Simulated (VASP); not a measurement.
# A VASP study of C (Diamond) (PBE + D3(BJ)): structure first, properties next

What structure and properties does PBE + D3(BJ) give C (Diamond), and how near are they to the measured ones? The steps: relaxing cell and atoms (PBE + D3(BJ)), single point with fields (PBE + D3(BJ)), band structure (PBE + D3(BJ)), total and projected DOS (PBE + D3(BJ)), zone-centre phonons (PBE + D3(BJ)), elastic constants (PBE + D3(BJ)), independent-particle dielectric function (PBE + D3(BJ)), bands along the symmetry lines (HSE06) and band structure (TB-mBJ). The start is a cell from a database of measured crystal structures.

Program: VASP 6.6.1. Level of theory: PBE with D3(BJ); plane waves and PAW (C), in the first sound run; inputs show where later runs differ. Results are calculated unless marked as measured.

The experiments to compare with:

For C, diamond (bulk crystal), “Fermi level pinning by defects can explain the large reported carbon 1s binding energy variations in diamond” (2019, arxiv:1902.02958) quotes earlier work: lattice constant a (cubic lattice constant, experimental literature value) 3.5669 Å [literature value used as input for the calculation cells; temperature not stated].

“Damage-free highly efficient plasma-assisted polishing of a 20-mm square large mosaic single crystal diamond substrate” (2020, pmc:7655941) reports for C, diamond, by confocal micro-Raman, 532 nm excitation (mosaic (100) single crystal grown by microwave plasma CVD with nitrogen addition, plasma-assisted polished area): Raman mode (first-order diamond Raman line (zone-centre optical phonon), average …) 1332.9 cm⁻¹ [average over several points on polished mosaic CVD crystal; slightly shifted and …].

“Strain broadening of the 1042-nm zero-phonon line of the NV- center in diamond: a promising spectroscopic tool for defect tomography” (2017, arxiv:1701.05631) quotes from earlier work for C, diamond (bulk crystal): bulk modulus (bulk modulus of diamond, quoted experimental value) 443 GPa [passing remark in the paper's DFT part; literature experimental value with no source or …].

### 1. Set-up

Before any relaxation, the start is as follows. It takes space group Fd-3m (No. 227, cubic). Conventional cell: a = 3.567 Å, b = 3.567 Å, c = 3.567 Å, α = 90.00°, β = 90.00°, γ = 90.00°. C has 4 C at 1.54 Å nearest.

### 2. Relaxing cell and atoms (PBE + D3(BJ))

The start need not lie at this functional's minimum. ISIF = 3 frees volume, shape and positions, and EDIFFG sets the threshold on forces and stress at which the search stops. PBE, the usual starting point, adds the gradient of the density. A dispersion term adds the long-range attraction that semilocal functionals lack. D3 with Becke-Johnson damping keeps a finite attraction at short range.

INCAR

```
SYSTEM = C
PREC = Accurate
ENCUT = 520
EDIFF = 1E-06
NELM = 100
ISMEAR = 0
SIGMA = 0.05
LREAL = .FALSE.
ALGO = Normal
GGA = PE
IVDW = 12
NBANDS = 10
LORBIT = 11
LWAVE = .FALSE.
LCHARG = .FALSE.
KPAR = 2
IBRION = 2
NSW = 60
ISIF = 3
EDIFFG = -0.01
```

POSCAR

```
C
1.0
    0.0000000000      1.7833700000      1.7833700000
    1.7833700000      0.0000000000      1.7833700000
    1.7833700000      1.7833700000      0.0000000000
C
2
Direct
    0.0000000000      0.0000000000      0.0000000000
    0.2500000000      0.2500000000      0.2500000000
```

KPOINTS

```
Automatic mesh
0
Gamma
13 13 13
0 0 0
```

Potentials, in the order of the species: C (PBE family, release 64).

On the command line:

```sh
mpirun -np 2 vasp_std
```

What it wrote:

```text
[banner, memory and clock lines left out]
running    2 mpi-ranks, on    1 nodes
 distrk:  each k-point on    1 cores,    2 groups
 distr:  one band on    1 cores,    1 groups

 POSCAR found type information on POSCAR C
 POSCAR found :  1 types and       2 ions
 LDA part: xc-table for (Slater+PW92), standard interpolation
 POSCAR, INCAR and KPOINTS ok, starting setup
 FFT: planning ... GRIDC
 FFT: planning ... GRID_SOFT
 FFT: planning ... GRID
 WAVECAR not read
 entering main loop
       N       E                     dE             d eps       ncg     rms          rms(c)
DAV:   1    -0.517169749871E+00   -0.51717E+00   -0.50387E+03  1744   0.799E+02
DAV:   2    -0.184522754931E+02   -0.17935E+02   -0.17237E+02  2294   0.121E+02
DAV:   3    -0.188231056579E+02   -0.37083E+00   -0.36976E+00  1980   0.137E+01
DAV:   4    -0.188241057265E+02   -0.10001E-02   -0.10000E-02  1832   0.725E-01
DAV:   5    -0.188241068242E+02   -0.10977E-05   -0.10981E-05  1890   0.250E-02    0.556E+00
DAV:   6    -0.183447729814E+02    0.47933E+00   -0.26738E-01  1754   0.388E+00    0.332E+00
DAV:   7    -0.181834543712E+02    0.16132E+00   -0.32291E-01  1852   0.432E+00    0.760E-01
DAV:   8    -0.181852008239E+02   -0.17465E-02   -0.77630E-03  1748   0.709E-01    0.434E-02
DAV:   9    -0.181852357871E+02   -0.34963E-04   -0.65786E-05  2074   0.692E-02    0.238E-02
DAV:  10    -0.181852556799E+02   -0.19893E-04   -0.15697E-05  1742   0.380E-02    0.508E-03
DAV:  11    -0.181852557241E+02   -0.44199E-07   -0.19754E-07  1528   0.443E-03
   1 F= -.18567856E+02 E0= -.18567856E+02  d E =-.185679E+02
 curvature:   0.00 expect dE= 0.000E+00 dE for cont linesearch  0.000E+00
 trial: gam= 0.00000 g(F)=  0.186E-48 g(S)=  0.310E-02 ort = 0.000E+00 (trialstep = 0.100E+01)
 search vector abs. value=  0.310E-02
 bond charge predicted
       N       E                     dE             d eps       ncg     rms          rms(c)
DAV:   1    -0.181800982264E+02    0.51575E-02   -0.62142E-02  1818   0.220E+00    0.226E-01
DAV:   2    -0.181794054066E+02    0.69282E-03   -0.73139E-04  1802   0.232E-01    0.127E-01
DAV:   3    -0.181791147267E+02    0.29068E-03   -0.46747E-04  1776   0.158E-01    0.186E-02
DAV:   4    -0.181791147149E+02    0.11807E-07   -0.58051E-06  1810   0.230E-02
   2 F= -.18567485E+02 E0= -.18567485E+02  d E =0.370875E-03
 trial-energy change:    0.000371  1 .order    0.000406   -0.003102    0.003913
 step:   0.4495(harm=  0.4422)  dis= 0.00000  next Energy=   -18.568557 (dE=-0.700E-03)
 bond charge predicted
       N       E                     dE             d eps       ncg     rms          rms(c)
DAV:   1    -0.181836771209E+02   -0.45624E-02   -0.18617E-02  1812   0.120E+00    0.124E-01
DAV:   2    -0.181834676475E+02    0.20947E-03   -0.21808E-04  1798   0.126E-01    0.697E-02
DAV:   3    -0.181833768972E+02    0.90750E-04   -0.14031E-04  1780   0.868E-02    0.982E-03
DAV:   4    -0.181833766327E+02    0.26450E-06   -0.17740E-06  1748   0.127E-02
   3 F= -.18568556E+02 E0= -.18568556E+02  d E =-.699858E-03
 curvature:  -0.22 expect dE=-0.202E-09 dE for cont linesearch -0.202E-09
 trial: gam=-0.00054 g(F)=  0.500E-50 g(S)=  0.913E-09 ort = 0.168E-05 (trialstep = 0.890E+00)
 search vector abs. value=  0.100E-09
 reached required accuracy - stopping structural energy minimisation
```

Wall time 16 s (2 MPI ranks of AMD EPYC 7R43, shared host); peak memory 0.21 GiB; 31 s of CPU time.

Lines that name or quote the potential files are left out of all logs, and their timing lines are given in words.

OUTCAR, selected parts (step 2):

```text
ion  position               nearest neighbor table
   1  0.000  0.000  0.000-   2 1.54   2 1.54   2 1.54   2 1.54
   2  0.250  0.250  0.250-   1 1.54   1 1.54   1 1.54   1 1.54

  LATTYP: Found a face centered cubic cell.
 ALAT       =     3.5667400000

 Subroutine GETGRP returns: Found 48 space group operations
 (whereof 24 operations were pure point group operations)

The static configuration has the point symmetry T_d .
 The point group associated with its full space group is O_h .

 Found     84 irreducible k-points:

   k-points           NKPTS =     84   k-points in BZ     NKDIM =     84   number of bands    NBANDS=     10

   dimension x,y,z NGX =    20 NGY =   20 NGZ =   20
   dimension x,y,z NGXF=    40 NGYF=   40 NGZF=   40

   ENCUT  =  520.0 eV  38.22 Ry    6.18 a.u.   4.69  4.69  4.69*2*pi/ulx,y,z

   NELECT =       8.0000    total number of electrons

 k-points in reciprocal lattice and weights: Automatic mesh
   0.00000000  0.00000000  0.00000000       0.000
   0.07692308  0.00000000  0.00000000       0.004
   0.15384615  0.00000000  0.00000000       0.004
   0.23076923  0.00000000  0.00000000       0.004
   0.30769231  0.00000000  0.00000000       0.004
   0.38461538  0.00000000  0.00000000       0.004
   0.46153846  0.00000000  0.00000000       0.004
   0.07692308  0.07692308  0.00000000       0.003
   0.15384615  0.07692308  0.00000000       0.011
[...]
-0.30769231  0.46153846  0.15384615       0.011
  -0.30769231  0.46153846  0.23076923       0.011

 Edisp (eV)   -0.38837

 average (electrostatic) potential at core
       1 -45.2834       2 -45.2834

 E-fermi :  10.0627

 k-point     1 :       0.0000    0.0000    0.0000
  band No.  band energies     occupation
      1     -11.7403      2.00000
      2       9.8280      2.00000
      3       9.8280      2.00000
      4       9.8280      2.00000
      5      15.4365      0.00000
      6      15.4365      0.00000
      7      15.4365      0.00000
      8      23.3148      0.00000
      9      29.2081      0.00000
    ...

 k-point     2 :       0.0769    0.0000    0.0000
  band No.  band energies     occupation
      1     -11.5756      2.00000
      2       8.7569      2.00000
      3       9.5472      2.00000
      4       9.5472      2.00000
      5      15.8043      0.00000
      6      15.8043      0.00000
      7      16.0723      0.00000
      8      23.4514      0.00000
      9      29.4849      0.00000
    ...

 k-point     3 :       0.1538    0.0000    0.0000
  band No.  band energies     occupation
      1     -11.0832      2.00000
      2       6.4778      2.00000
      3       8.9142      2.00000
      4       8.9142      2.00000
      5      16.6374      0.00000
      6      16.6374      0.00000
      7      17.1125      0.00000
      8      23.8471      0.00000
      9      30.1001      0.00000
    ...

 Edisp (eV)   -0.38518

  Total      -0.00011    -0.00011    -0.00011    -0.00000     0.00000     0.00000
  in kB      -0.01597    -0.01597    -0.01597    -0.00000     0.00000     0.00000
  external pressure =       -0.02 kB  Pullay stress =        0.00 kB

  energy-cutoff  :      520.00
  volume of cell :       11.27
      direct lattice vectors                 reciprocal lattice vectors
     0.000000000  1.779366362  1.779366362    -0.280998905  0.280998905  0.280998905
     1.779366362 -0.000000000  1.779366362     0.280998905 -0.280998905  0.280998905
     1.779366362  1.779366362  0.000000000     0.280998905  0.280998905 -0.280998905

 POSITION                                       TOTAL-FORCE (eV/Angst)
 -----------------------------------------------------------------------------------
      0.00000      0.00000      0.00000         0.000000      0.000000     -0.000000
      0.88968      0.88968      0.88968        -0.000000     -0.000000      0.000000
 -----------------------------------------------------------------------------------
    total drift:                                0.000000      0.000000      0.000000

  FREE ENERGIE OF THE ION-ELECTRON SYSTEM (eV)
  ---------------------------------------------------
  free  energy   TOTEN  =       -18.5685560329 eV

  energy  without entropy=      -18.5685560329  energy(sigma->0) =      -18.56855603

 reached required accuracy - stopping structural energy minimisation

 total charge
# of ion       s       p       d       tot
------------------------------------------
    1        0.830   1.755   0.000   2.585
    2        0.830   1.755   0.000   2.585
--------------------------------------------------
tot          1.661   3.510   0.000   5.170

[... 3 further parts left out ...]
```

The gap is read on the k-mesh alone, so it is an upper bound where the band edges lie off the mesh, and a coarse mesh can show a gap where there is none. The run keeps the 48 symmetry operations of its start, so it cannot find a distortion of lower symmetry.

The steps of the relaxation:

| step | energy less that of the first step (eV) | largest force (eV/Å) | pressure (GPa) | volume (Å³) |
| --- | --- | --- | --- | --- |
| 1 | 0.0000 | 0.0000 | -2.92 | 11.34 |
| 2 | 0.0004 | 0.0000 | 3.74 | 11.17 |
| 3 | -0.0007 | 0.0000 | 0.00 | 11.27 |

| conventional cell, symmetrised | before | after | change |
| --- | --- | --- | --- |
| a (Å) | 3.567 | 3.559 | -0.2 % |
| b (Å) | 3.567 | 3.559 | -0.2 % |
| c (Å) | 3.567 | 3.559 | -0.2 % |
| volume (Å³/atom) | 5.67 | 5.63 | -0.7 % |

The relaxed structure:

```xyz
2
Lattice="0.0000 1.7794 1.7794 1.7794 0.0000 1.7794 1.7794 1.7794 0.0000" Properties=species:S:1:pos:R:3 pbc="T T T"
C     0.0000    0.0000    0.0000
C     0.8897    0.8897    0.8897
```

Numbers from this step:

```
electrons                              : 8
bands                                  : 10
irreducible k-points                   : 84
symmetry operations                    : 48
free energy (TOTEN)                    : -18.57 eV
Fermi energy                           : 10.06 eV
pressure                               : -0.001597 GPa
metallic, judged on the points sampled : no
valence top at k                       : 0, 0, 0
conduction bottom at k                 : 0.3846, 0.3846, 0
least direct gap at k                  : 0, 0, 0
SCF cycles over all ionic steps        : 19
gap on the k-mesh                      : 4.156 eV
least direct gap on the k-mesh         : 5.609 eV
```

It ends with forces that vanish by symmetry and a pressure of 0.00 GPa. The volume lies -0.7 % from that of the database's start, part of which can be the thermal and zero-point expansion of its experiment.

### 3. Single point with fields (PBE + D3(BJ))

A single point on the relaxed cell gives a clean self-consistent state, with density, ELF and potential written out.

Edit INCAR of step 2 so:

```diff
@@ -14,7 +14,5 @@
 LWAVE = .FALSE.
-LCHARG = .FALSE.
-KPAR = 2
-IBRION = 2
-NSW = 60
-ISIF = 3
-EDIFFG = -0.01
+LCHARG = .TRUE.
+ISIF = 2
+LELF = .TRUE.
+LVHAR = .TRUE.
```

POSCAR

```
C
1.0
    0.0000000000      1.7793663622      1.7793663622
    1.7793663622      0.0000000000      1.7793663622
    1.7793663622      1.7793663622      0.0000000000
C
2
Direct
    0.0000000000      0.0000000000      0.0000000000
    0.2500000000      0.2500000000      0.2500000000
```

KPOINTS is that of step 2.

On the command line:

```sh
mpirun -np 2 vasp_std
```

What it wrote:

```text
[banner, memory and clock lines left out]
running    2 mpi-ranks, on    1 nodes
 distrk:  each k-point on    2 cores,    1 groups
 distr:  one band on    1 cores,    2 groups

 POSCAR found type information on POSCAR C
 POSCAR found :  1 types and       2 ions
 LDA part: xc-table for (Slater+PW92), standard interpolation
 POSCAR, INCAR and KPOINTS ok, starting setup
 FFT: planning ... GRIDC
 FFT: planning ... GRID_SOFT
 FFT: planning ... GRID
 WAVECAR not read
 entering main loop
       N       E                     dE             d eps       ncg     rms          rms(c)
DAV:   1    -0.834012932730E+00   -0.83401E+00   -0.48690E+03  1736   0.792E+02
DAV:   2    -0.184859692288E+02   -0.17652E+02   -0.16972E+02  2264   0.122E+02
DAV:   3    -0.188345756002E+02   -0.34861E+00   -0.34760E+00  1962   0.137E+01
DAV:   4    -0.188352597026E+02   -0.68410E-03   -0.68406E-03  1834   0.717E-01
DAV:   5    -0.188352605343E+02   -0.83170E-06   -0.83169E-06  1890   0.245E-02    0.561E+00
DAV:   6    -0.183460428286E+02    0.48922E+00   -0.27285E-01  1752   0.392E+00    0.335E+00
DAV:   7    -0.181814204995E+02    0.16462E+00   -0.32881E-01  1852   0.436E+00    0.771E-01
DAV:   8    -0.181831836770E+02   -0.17632E-02   -0.78677E-03  1748   0.715E-01    0.437E-02
DAV:   9    -0.181832180023E+02   -0.34325E-04   -0.65975E-05  2082   0.693E-02    0.240E-02
DAV:  10    -0.181832378835E+02   -0.19881E-04   -0.15532E-05  1732   0.380E-02    0.512E-03
DAV:  11    -0.181832379303E+02   -0.46782E-07   -0.19741E-07  1504   0.445E-03
   1 F= -.18568417E+02 E0= -.18568417E+02  d E =-.102274E-13
```

It took 12 s on 2 MPI ranks; peak memory 0.18 GiB; 22 s of CPU time.

From OUTCAR (step 3):

```text
  LATTYP: Found a face centered cubic cell.
 ALAT       =     3.5587327244

 Found     84 irreducible k-points:

   ENCUT  =  520.0 eV  38.22 Ry    6.18 a.u.   4.68  4.68  4.68*2*pi/ulx,y,z

   NELECT =       8.0000    total number of electrons

 E-fermi :  10.0627

 k-point     1 :       0.0000    0.0000    0.0000
  band No.  band energies     occupation
      1     -11.7403      2.00000
      2       9.8279      2.00000
      3       9.8279      2.00000
      4       9.8279      2.00000
      5      15.4363      0.00000
      6      15.4363      0.00000
      7      15.4363      0.00000
      8      23.3147      0.00000
      9      29.2081      0.00000
    ...

 k-point     2 :       0.0769    0.0000    0.0000
  band No.  band energies     occupation
      1     -11.5756      2.00000
      2       8.7568      2.00000
      3       9.5470      2.00000
      4       9.5470      2.00000
      5      15.8045      0.00000
      6      15.8045      0.00000
      7      16.0721      0.00000
      8      23.4515      0.00000
      9      29.4852      0.00000
    ...

 Edisp (eV)   -0.38518

  Total       0.00214     0.00214     0.00214     0.00000     0.00000     0.00000
  in kB       0.30368     0.30368     0.30368     0.00000     0.00000     0.00000
  external pressure =        0.30 kB  Pullay stress =        0.00 kB

  energy-cutoff  :      520.00
  volume of cell :       11.27
      direct lattice vectors                 reciprocal lattice vectors
     0.000000000  1.779366362  1.779366362    -0.280998905  0.280998905  0.280998905
     1.779366362  0.000000000  1.779366362     0.280998905 -0.280998905  0.280998905
     1.779366362  1.779366362  0.000000000     0.280998905  0.280998905 -0.280998905

 POSITION                                       TOTAL-FORCE (eV/Angst)
 -----------------------------------------------------------------------------------
      0.00000      0.00000      0.00000         0.000000      0.000000      0.000000
      0.88968      0.88968      0.88968        -0.000000     -0.000000     -0.000000
 -----------------------------------------------------------------------------------
    total drift:                                0.000000      0.000000      0.000000

  FREE ENERGIE OF THE ION-ELECTRON SYSTEM (eV)
  ---------------------------------------------------
  free  energy   TOTEN  =       -18.5684173305 eV

  energy  without entropy=      -18.5684173305  energy(sigma->0) =      -18.56841733

 total charge
# of ion       s       p       d       tot
------------------------------------------
    1        0.830   1.755   0.000   2.585
    2        0.830   1.755   0.000   2.585
--------------------------------------------------
tot          1.661   3.510   0.000   5.171

[... 6 parts as in an earlier step ...]

[... 5 further parts left out ...]
```

This step gave:

* SCF cycles: 11
* pressure: 0.03037 GPa
* gap on the k-mesh: 4.157 eV
* least direct gap on the k-mesh: 5.608 eV

Valence electrons inside each PAW sphere by angular momentum. Sphere charges, by row:

| atom | s (e) | p (e) | d (e) | tot (e) |
| --- | --- | --- | --- | --- |
| C1 | 0.83 | 1.755 | 0 | 2.585 |
| C2 | 0.83 | 1.755 | 0 | 2.585 |

Valence density in the ac plane of a cell with a along [110], b along [-110] and c along [001] of the cube at fractional y = 0.000, with atoms of C within 0.2 Å of it. It is the smooth field of the valence electrons, not physical close to the nuclei.

Values in e/Å³, 9 rows by 14 columns, each cell a mean:
```
0.1 0.3 0.7 1.1 0.9 0.4 0.2 0.1 0.3 0.7 1.1 0.9 0.4 0.2
0.3 0.6 1.3 1.6 1.5 0.9 0.4 0.3 0.6 1.3 1.6 1.5 0.9 0.4
1.0 1.2 1.7 1.6 1.8 1.5 1.0 1.0 1.2 1.7 1.6 1.8 1.5 1.0
1.7 1.7 1.4 1.3 1.3 1.6 1.7 1.7 1.7 1.4 1.3 1.3 1.6 1.7
1.5 1.4 0.8 0.5 0.6 1.1 1.6 1.5 1.4 0.8 0.5 0.6 1.1 1.6
1.4 0.9 0.4 0.2 0.2 0.6 1.2 1.4 0.9 0.4 0.2 0.2 0.6 1.2
0.6 0.4 0.2 0.1 0.1 0.3 0.5 0.6 0.4 0.2 0.1 0.1 0.3 0.5
0.2 0.2 0.1 0.2 0.1 0.2 0.2 0.2 0.2 0.1 0.2 0.1 0.2 0.2
0.1 0.2 0.3 0.4 0.3 0.2 0.1 0.1 0.2 0.3 0.4 0.3 0.2 0.1
```
Columns run along a (5.0 Å), rows up along c (3.6 Å), edges of the conventional cell, whose origin can differ from the input's. Atoms in or near the plane, at fractional coordinates: C at (0.00, 0.50), C at (0.50, 0.50), C at (0.25, 0.75), C at (0.75, 0.75).

Electrostatic potential energy in the ac plane of a cell with a along [110], b along [-110] and c along [001] of the cube at fractional y = 0.000, with atoms of C within 0.2 Å of it. With pseudopotentials it is smooth inside the atoms' cores, unlike the true potential.

Ten even steps from '0' (-40 eV) to '9' (1 eV), each cell a mean:
```
99745899974589
98110599811059
66020466602046
02534500253450
40798404079840
15999721599972
89999988999998
99999999999999
99999999999999
```
Columns run along a (5.0 Å; values clipped at the 3rd and 97th percentile), rows up along c (3.6 Å), edges of the conventional cell, whose origin can differ from the input's. Atoms in or near the plane, at fractional coordinates: C at (0.00, 0.50), C at (0.50, 0.50), C at (0.25, 0.75), C at (0.75, 0.75).

ELF in the ac plane of a cell with a along [110], b along [-110] and c along [001] of the cube at fractional y = 0.000, with atoms of C within 0.2 Å of it. It is the smooth field of the valence electrons, not physical close to the nuclei.

Ten even steps from '_' (0.03) to '@' (0.89), each cell a mean:
```
__::++**++--..__::++**++--..
--++++::--++==--++++::--++==
##@@##::++@@%%##@@##::++@@%%
==%%@@##%%@@**==%%@@##%%@@**
..++**==++##::..++**==++##::
++++--__..==++++++--__..==++
++--______::==++--______::==
..____________..____________
____..--::..______..--::..__
```
Columns run along a (5.0 Å), rows up along c (3.6 Å), edges of the conventional cell, whose origin can differ from the input's. Atoms in or near the plane, at fractional coordinates: C at (0.00, 0.50), C at (0.50, 0.50), C at (0.25, 0.75), C at (0.75, 0.75).

In this run the pressure is 0.03 GPa, small enough to go on; single stress components reach 0.03 GPa.

(Part 1 of 5 ends here.)

[Lines on the potential files, build, host, timing and source positions are cut from VASP's logs without a mark.]

[Logs are printed without paths, hosts, clocks, repeated set-up lines and the standing remarks that a program may print on its own settings, such as how far it seeks lower states.]

[Hosts, paths, dates, database ids (printed as entryN), source tags and the programs' standing remarks are cut or masked in the printed files.]

[A measured line is paired with the nearest computed mode of its activity, which favours agreement.]

[In band tables of VASP the shares of atoms and orbitals are scaled to a sum of 1 inside the atoms' spheres.]
